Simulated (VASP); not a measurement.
# LiSiNO (Pca2_1) in VASP: electric field gradients with r2SCAN

Aim: the electric field gradients of LiSiNO with r2SCAN.

All numbers are computed with VASP 6.6.1; they aren't measurements. Logs are shortened: lines on timing, memory, paths and dates and some standing lists are left out, and cuts for length are marked.

### Step 1. The cell of the first run

It takes space group Pca2_1 (No. 29, orthorhombic). The conventional cell has a = 5.181 Å, b = 6.341 Å, c = 4.742 Å, α = 90.00°, β = 90.00°, γ = 90.00°. Li (site symmetry 1) has 3 O at 1.90 to 1.97 Å and 1 N at 2.30 Å within 2.5 Å. Si (site symmetry 1) has 1 O at 1.60 Å and 3 N at 1.75 to 1.76 Å within 2.1 Å. N (site symmetry 1) has 3 Si at 1.75 to 1.76 Å and 1 Li at 2.30 Å within 2.3 Å. O (site symmetry 1) has 1 Si at 1.60 Å and 3 Li at 1.90 to 1.97 Å within 2.1 Å.

### Step 2. Electric field gradients, r2SCAN

POSCAR reads:

```
LiSiNO
1.0
    5.1810086200      0.0000000000      0.0000000000
    0.0000000000      6.3406766700      0.0000000000
    0.0000000000      0.0000000000      4.7423597600
Li Si N O
4 4 4 4
Direct
    0.5968694900      0.3869145400      0.9994354100
    0.4031305100      0.6130854600      0.4994354100
    0.9031305100      0.3869145400      0.4994354100
    0.0968694900      0.6130854600      0.9994354100
    0.4191373300      0.1208120200      0.5109241200
    0.9191373300      0.8791879800      0.5109241200
    0.0808626700      0.1208120200      0.0109241200
    0.5808626700      0.8791879800      0.0109241200
    0.3912947900      0.0856479200      0.1469010500
    0.6087052100      0.9143520800      0.6469010500
    0.1087052100      0.0856479200      0.6469010500
    0.8912947900      0.9143520800      0.1469010500
    0.0404429100      0.6551773300      0.5927384100
    0.4595570900      0.6551773300      0.0927384100
    0.9595570900      0.3448226700      0.0927384100
    0.5404429100      0.3448226700      0.5927384100
```

INCAR.step1 reads:

```
ALGO = Normal
EDIFF = 1E-4
ENCUT = 520
GGA = PE
ISMEAR = -1
LASPH = T
LCHARG = F
LREAL = Auto
LWAVE = T
NBANDS = 50
NELM = 100
PREC = Accurate
SIGMA = 0.02
```

INCAR.step2 reads:

```
ALGO = Normal
EDIFF = 1E-8
ENCUT = 520
ISIF = 2
ISMEAR = -1
ISTART = 1
LASPH = T
LCHARG = F
LEFG = T
LMIXTAU = T
LREAL = Auto
LWAVE = F
METAGGA = R2SCAN
NBANDS = 50
NELM = 100
PREC = Accurate
SIGMA = 0.02
```

KPOINTS reads:

```
k-points
0
Gamma
  5 4 5
```

Potentials or basis: VASP PAW PBE potentials, release 64 (Li_sv, Si, N, O).

Started as:

```sh
cat potpaw_PBE.64/Li_sv/POTCAR potpaw_PBE.64/Si/POTCAR potpaw_PBE.64/N/POTCAR potpaw_PBE.64/O/POTCAR > POTCAR
cp INCAR.step1 INCAR
mpirun -np 1 vasp_std > vasp.out
cp INCAR.step2 INCAR
mpirun -np 1 vasp_std > vasp.out
```

OUTCAR:

```text
EDIFF = 1E-8
   ENCUT = 520
   ISIF = 2
   ISMEAR = -1
   ISTART = 1
   LASPH = T
   LREAL = Auto
   METAGGA = R2SCAN
   NELM = 100
   PREC = Accurate

 ion  position               nearest neighbor table
   1  0.597  0.387  0.999-  14 1.90  15 1.95  16 1.97
   2  0.403  0.613  0.499-  16 1.90  13 1.95  14 1.97
   3  0.903  0.387  0.499-  13 1.90  16 1.95  15 1.97
   4  0.097  0.613  0.999-  15 1.90  14 1.95  13 1.97
   5  0.419  0.121  0.511-  16 1.60   9 1.75  11 1.75  10 1.76   8 2.94   8 2.94   7 2.95   7 2.95
                             6 3.01   6 3.01
   6  0.919  0.879  0.511-  13 1.60  12 1.75  10 1.75  11 1.76   7 2.94   7 2.94   8 2.95   8 2.95
                             5 3.01   5 3.01
   7  0.081  0.121  0.011-  15 1.60  11 1.75   9 1.75  12 1.76   6 2.94   6 2.94   5 2.95   5 2.95
                             8 3.01   8 3.01
   8  0.581  0.879  0.011-  14 1.60  10 1.75  12 1.75   9 1.76   5 2.94   5 2.94   6 2.95   6 2.95
                             7 3.01   7 3.01
   9  0.391  0.086  0.147-   5 1.75   7 1.75   8 1.76
  10  0.609  0.914  0.647-   8 1.75   6 1.75   5 1.76
  11  0.109  0.086  0.647-   7 1.75   5 1.75   6 1.76
  12  0.891  0.914  0.147-   6 1.75   8 1.75   7 1.76
  13  0.040  0.655  0.593-   6 1.60   3 1.90   2 1.95   4 1.97
  14  0.460  0.655  0.093-   8 1.60   1 1.90   4 1.95   2 1.97
  15  0.960  0.345  0.093-   7 1.60   4 1.90   1 1.95   3 1.97
  16  0.540  0.345  0.593-   5 1.60   2 1.90   3 1.95   1 1.97

  LATTYP: Found a simple orthorhombic cell.
 ALAT       =     4.7423597600
 B/A-ratio  =     1.0924959055
 C/A-ratio  =     1.3370298735

  Lattice vectors:

 A1 = (   0.0000000000,   0.0000000000,   4.7423597600)
 A2 = (   5.1810086200,   0.0000000000,   0.0000000000)
 A3 = (   0.0000000000,   6.3406766700,   0.0000000000)

Analysis of symmetry for initial positions (statically):
=====================================================================
 Subroutine PRICEL returns:
 Original cell was already a primitive cell.

 Routine SETGRP: Setting up the symmetry group for a
 simple orthorhombic supercell.

 Subroutine GETGRP returns: Found  4 space group operations
 (whereof  1 operations were pure point group operations)
 out of a pool of  8 trial point group operations.

The static configuration has the point symmetry C_1 .
 The point group associated with its full space group is C_2v.

Analysis of symmetry for dynamics (positions and initial velocities):
=====================================================================
 Subroutine PRICEL returns:
 Original cell was already a primitive cell.

 Routine SETGRP: Setting up the symmetry group for a
 simple orthorhombic supercell.

 Subroutine GETGRP returns: Found  4 space group operations
 (whereof  1 operations were pure point group operations)
 out of a pool of  8 trial point group operations.

The dynamic configuration has the point symmetry C_1 .
 The point group associated with its full space group is C_2v.

 Subroutine INISYM returns: Found  4 space group operations
 (whereof  1 operations are pure point group operations),
 and found     1 'primitive' translations

----------------------------------------------------------------------------------------

                                     Primitive cell

  volume of cell :     155.7917

  direct lattice vectors                    reciprocal lattice vectors
     5.181008620  0.000000000  0.000000000     0.193012611  0.000000000  0.000000000
     0.000000000  6.340676670  0.000000000     0.000000000  0.157711874  0.000000000
     0.000000000  0.000000000  4.742359760     0.000000000  0.000000000  0.210865487

  length of vectors
     5.181008620  6.340676670  4.742359760     0.193012611  0.157711874  0.210865487

  position of ions in fractional coordinates (direct lattice)
     0.596869490  0.386914540  0.999435410
     0.403130510  0.613085460  0.499435410
     0.903130510  0.386914540  0.499435410
     0.096869490  0.613085460  0.999435410
     0.419137330  0.120812020  0.510924120
     0.919137330  0.879187980  0.510924120
[... 8 lines left out ...]
     0.959557090  0.344822670  0.092738410
     0.540442910  0.344822670  0.592738410

  ion indices of the primitive-cell ions
   primitive index   ion index
                 1           1
                 2           2
                 3           3
                 4           4
                 5           5
                 6           6
[... 66 lines left out ...]
   total plane-waves  NPLWV =  69120
   dimension x,y,z NGX =    40 NGY =   48 NGZ =   36
   dimension x,y,z NGXF=    80 NGYF=   96 NGZF=   72
   ions per type =               4   4   4   4
   NGX,Y,Z   is equivalent  to a cutoff of  12.84, 12.59, 12.62 a.u.
   NGXF,Y,Z  is equivalent  to a cutoff of  25.67, 25.17, 25.24 a.u.
 SYSTEM =  unknown system
   PREC   = accura    normal or accurate (medium, high low for compatibility)
   ISTART =      1    job   : 0-new  1-cont  2-samecut
   ICHARG =      0    charge: 1-file 2-atom 10-const
   ISPIN  =      1    spin polarized calculation?
   LNONCOLLINEAR =      F non collinear calculations
   LSORBIT =      F    spin-orbit coupling
   LASPH  =      T    aspherical Exc in radial PAW
   ENCUT  =  520.0 eV  38.22 Ry    6.18 a.u.   9.63 11.79  8.82*2*pi/ulx,y,z
   NELM   =    100;   NELMIN=  2; NELMDL=  0     # of ELM steps
   EDIFF  = 0.1E-07   stopping-criterion for ELM
   LREAL  =      T    real-space projection
   EDIFFG = 0.1E-06   stopping-criterion for IOM
   NSW    =      0    number of steps for IOM
   IBRION =     -1    ionic relax: 0-MD 1-quasi-New 2-CG
   NFREE  =      0    steps in history (QN), initial steepest desc. (CG)
   ISIF   =      2    stress and relaxation
   ISYM   =      2    0-nonsym 1-usesym 2-fastsym
   POTIM  = 0.5000    time-step for ionic-motion
   TEBEG  =    0.0;   TEEND  =   0.0 temperature during run
   PSTRESS=    0.0 pullay stress
   NELECT =      72.0000    total number of electrons
   NUPDOWN=      -1.0000    fix difference up-down
   EMIN   =  10.00;   EMAX   =-10.00  energy-range for DOS
   EFERMI =   0.00;   METHOD = LEGACY
   ISMEAR =    -1;   SIGMA  =   0.02  broadening in eV -4-tet -1-fermi 0-gaus
   EFERMI_NEDOS =   21; number of points for ismear=-14 and -15
   IALGO  =     38    algorithm
   IMIX   =      4    mixing-type and parameters
     AMIX     =   0.40;   BMIX     =  1.00
     AMIX_MAG =   1.60;   BMIX_MAG =  1.00
  volume/ion in A,a.u.               =       9.74        65.71
  Fermi-wavevector in a.u.,A,eV,Ry     =   1.265720  2.391863 21.797162  1.602046
  Thomas-Fermi vector in A             =   2.398958
   LORBIT       =      0    0 simple, 1 ext, 2 COOP (PROOUT), +10 PAW based schemes
   METAGGA = R2SCAN    functional components
   LHFCALC =     F    Hartree Fock is set to
   AEXX    =    0.0000 exact exchange contribution
   IVDW    =     0    specifies the selected vdW correction
   LEPSILON=     F    determine dielectric tensor
   LRPA    =     F    only Hartree local field effects (RPA)
 non-spin polarized calculation
  energy-cutoff  :      520.00
  volume of cell :      155.79
 maximum number of plane-waves:      4226
 NGX is ok and might be reduce to    40
   NGX = 19   NGY = 23   NGZ = 17

 number of electron      71.9999972 magnetization

 Free energy of the ion-electron system (eV)
  ---------------------------------------------------
  ext. energy  EPLUGINS =         0.00000000
  ---------------------------------------------------
  free energy    TOTEN  =      -138.28494411 eV

  energy without entropy =     -138.28494411  energy(sigma->0) =     -138.28494411

 E-fermi :   3.8246     XC(G=0): -10.8373

 val. band max:        3.4159141580   @ k =   0.0000   0.5000   0.4000
 cond. band min:       9.6823285103   @ k =   0.0000   0.0000   0.0000
 fundamental gap:      6.2664143524
 Fermi energy:         3.8245617992

 k-point     1 :       0.0000    0.0000    0.0000
  band No.  band energies     occupation
      1     -40.3550      2.00000
      2     -40.3300      2.00000
      3     -40.3265      2.00000
      4     -40.3262      2.00000
      5     -15.2992      2.00000
      6     -14.6393      2.00000
[... 1213 lines left out ...]
     47      14.0792      0.00000
     48      14.5472      0.00000

 [... further k-points ...]

 [bands above 48 left out]

------------------------ aborting loop because EDIFF is reached ----------------------------------------

  FORCE on cell =-STRESS in cart. coord.  units (eV):
  Direction    XX          YY          ZZ          XY          YZ          ZX
  --------------------------------------------------------------------------------------
  -------------------------------------------------------------------------------------
  Total        0.0554267      0.3198317      0.0076803      0.0000000      0.0000000      0.0000000
  in kB        0.5700134      3.2891804      0.0789852      0.0000000      0.0000000      0.0000000
  external PRESSURE =       1.3127264 kB  Pullay stress =       0.0000000 kB

 VOLUME and BASIS-vectors are now :
 -----------------------------------------------------------------------------
  energy-cutoff  :      520.00
  volume of cell :      155.79
      direct lattice vectors                 reciprocal lattice vectors
     5.181008620  0.000000000  0.000000000     0.193012611  0.000000000  0.000000000
     0.000000000  6.340676670  0.000000000     0.000000000  0.157711874  0.000000000
     0.000000000  0.000000000  4.742359760     0.000000000  0.000000000  0.210865487

 POSITION                                       TOTAL-FORCE (eV/Angst)
 -----------------------------------------------------------------------------------
      3.09239      2.45330      4.73968        -0.021617      0.043859     -0.023211
      2.08862      3.88738      2.36850         0.021617     -0.043859     -0.023211
      4.67913      2.45330      2.36850         0.021617      0.043859     -0.023211
      0.50188      3.88738      4.73968        -0.021617     -0.043859     -0.023211
      2.17155      0.76603      2.42299         0.004102     -0.003961      0.008796
      4.76206      5.57465      2.42299         0.004102      0.003961      0.008796
[... 8 lines left out ...]
      4.97147      2.18641      0.43980        -0.002834      0.002548      0.005972
      2.80004      2.18641      2.81098         0.002834      0.002548      0.005972
 -----------------------------------------------------------------------------------
    total drift:                                0.000000      0.000000     -0.101946

  FREE ENERGIE OF THE ION-ELECTRON SYSTEM (eV)
  ---------------------------------------------------
  free  energy   TOTEN  =      -138.2849441075 eV

  energy  without entropy=     -138.2849441075  energy(sigma->0) =     -138.28494411

 Electric field gradients (V/A^2)
---------------------------------------------------------------------
 ion       V_xx      V_yy      V_zz      V_xy      V_xz      V_yz
---------------------------------------------------------------------
   1       0.097    -0.029    -0.068     0.461    -0.393    -0.256
   2       0.097    -0.029    -0.068     0.461     0.393     0.256
   3       0.097    -0.029    -0.068    -0.461     0.393    -0.256
   4       0.097    -0.029    -0.068    -0.461    -0.393     0.256
   5       6.461   -14.520     8.059   -17.597    -5.211    -8.803
   6       6.461   -14.520     8.059    17.597    -5.211     8.803
[... 8 lines left out ...]
  15      -7.711    23.831   -16.119   -25.028    -3.558    15.395
  16      -7.711    23.831   -16.119    25.028     3.558    15.395
---------------------------------------------------------------------

 Electric field gradients after diagonalization (V/A^2)
 (convention: |V_zz| > |V_xx| > |V_yy|)
----------------------------------------------------------------------
 ion       V_xx      V_yy      V_zz     asymmetry (V_yy - V_xx)/ V_zz
----------------------------------------------------------------------
   1      -0.458    -0.303     0.761       0.203
   2      -0.458    -0.303     0.761       0.203
   3      -0.458    -0.303     0.761       0.203
   4      -0.458    -0.303     0.761       0.203
   5      16.463    10.998   -27.462       0.199
   6      16.463    10.998   -27.462       0.199
[... 8 lines left out ...]
  15     -25.071   -16.590    41.661       0.204
  16     -25.071   -16.590    41.661       0.204
----------------------------------------------------------------------

           NMR quadrupolar parameters

 Cq : quadrupolar parameter    Cq=e*Q*V_zz/h
 eta: asymmetry parameters     (V_yy - V_xx)/ V_zz
 Q  : nuclear electric quadrupole moment in mb (millibarn)
----------------------------------------------------------------------
 ion       Cq(MHz)       eta       Q (mb)
----------------------------------------------------------------------
   1       0.002       0.203       1.000
   2       0.002       0.203       1.000
   3       0.002       0.203       1.000
   4       0.002       0.203       1.000
   5      -0.066       0.199       1.000
   6      -0.066       0.199       1.000
[... 8 lines left out ...]
  15       0.101       0.204       1.000
  16       0.101       0.204       1.000
----------------------------------------------------------------------
```

Run time: 12 min. Hardware: 1 thread of Intel Xeon 6975P-C (Granite Rapids), shared host; peak memory 0.35 GiB.

What came out:

- Free energy: -138.2849 eV
- Largest force: 0.054 eV/Å
- Band gap on the k mesh: 6.27 eV (least direct gap 6.38 eV)
- Largest electric field gradient by atom: Li +0.8; Si -27.5; N -33.6; O +41.7 V/Å²

Forces on the atoms (eV/Å):
```
Li  -0.022  0.044 -0.023
Li   0.022 -0.044 -0.023
Li   0.022  0.044 -0.023
Li  -0.022 -0.044 -0.023
Si   0.004 -0.004  0.009
Si   0.004  0.004  0.009
Si  -0.004 -0.004  0.009
Si  -0.004  0.004  0.009
N    0.000  0.018  0.008
N    0.000 -0.018  0.008
N    0.000  0.018  0.008
N    0.000 -0.018  0.008
O    0.003 -0.003  0.006
O   -0.003 -0.003  0.006
O   -0.003  0.003  0.006
O    0.003  0.003  0.006
```

Electric field gradients, principal values (V/Å²):
```csv
atom,least,middle,greatest (by size)
1 Li,-0.303,-0.458,0.761
2 Li,-0.303,-0.458,0.761
3 Li,-0.303,-0.458,0.761
4 Li,-0.303,-0.458,0.761
5 Si,10.998,16.463,-27.462
6 Si,10.998,16.463,-27.462
7 Si,10.998,16.463,-27.462
8 Si,10.998,16.463,-27.462
9 N,16.450,17.134,-33.584
10 N,16.450,17.134,-33.584
11 N,16.450,17.134,-33.584
12 N,16.450,17.134,-33.584
13 O,-16.590,-25.071,41.661
14 O,-16.590,-25.071,41.661
15 O,-16.590,-25.071,41.661
16 O,-16.590,-25.071,41.661
```

Caveat: the cutoff is under 1.25 times the usual one of these potentials, so pressure, stress and relaxed cells hold a basis-set (Pulay) error; without QUAD_EFG the Cq values of the log hold for a quadrupole moment of 1 mb, not for the nuclei; the PAW data sets were made with another functional, which shifts forces and pressure a little. A k mesh can miss the band edges.
